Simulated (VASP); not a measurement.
A run of VASP 6.6.1:

File INCAR:

```
PREC = Accurate ; ENCUT = 520
EDIFF = 1E-7 ; ISMEAR = -1
SIGMA = 0.05 ; LREAL = F
LASPH = T ; NELM = 120
ALGO = Fast ; ISIF = 2
LWAVE = F ; LCHARG = F
GGA = PS ; NBANDS = 27
```

The input KPOINTS:

```
Automatic mesh
0
Gamma
  7 7 7
```

The input POSCAR:

```
CaCo2As2
1.0
   -2.0043614094      2.0043614094      5.0470084001
    2.0043614094     -2.0043614094      5.0470084001
    2.0043614094      2.0043614094     -5.0470084001
As Co Ca
2 2 1
Direct
    0.6365161600      0.6365161600      0.0000000000
    0.3634838400      0.3634838400      0.0000000000
    0.2500000000      0.7500000000      0.5000000000
    0.7500000000      0.2500000000      0.5000000000
    0.0000000000      0.0000000000      0.0000000000
```

Potentials or basis: VASP PAW PBE potentials, release 64 (As, Co, Ca_sv).

Command:

```console
$ cat potpaw_PBE.64/As/POTCAR potpaw_PBE.64/Co/POTCAR potpaw_PBE.64/Ca_sv/POTCAR > POTCAR
$ mpirun -np 1 vasp_std > vasp.out
```

Hardware: 1 thread of Intel(R) Xeon(R) 6975P-C (Granite Rapids) (shared host).

Question: Estimate the wall time of this run.

Answer: It took 3.1 min on 1 thread of Intel(R) Xeon(R) 6975P-C (Granite Rapids) (shared host), peak memory 0.37 GiB. Counts: scf iterations 25, k points 40.
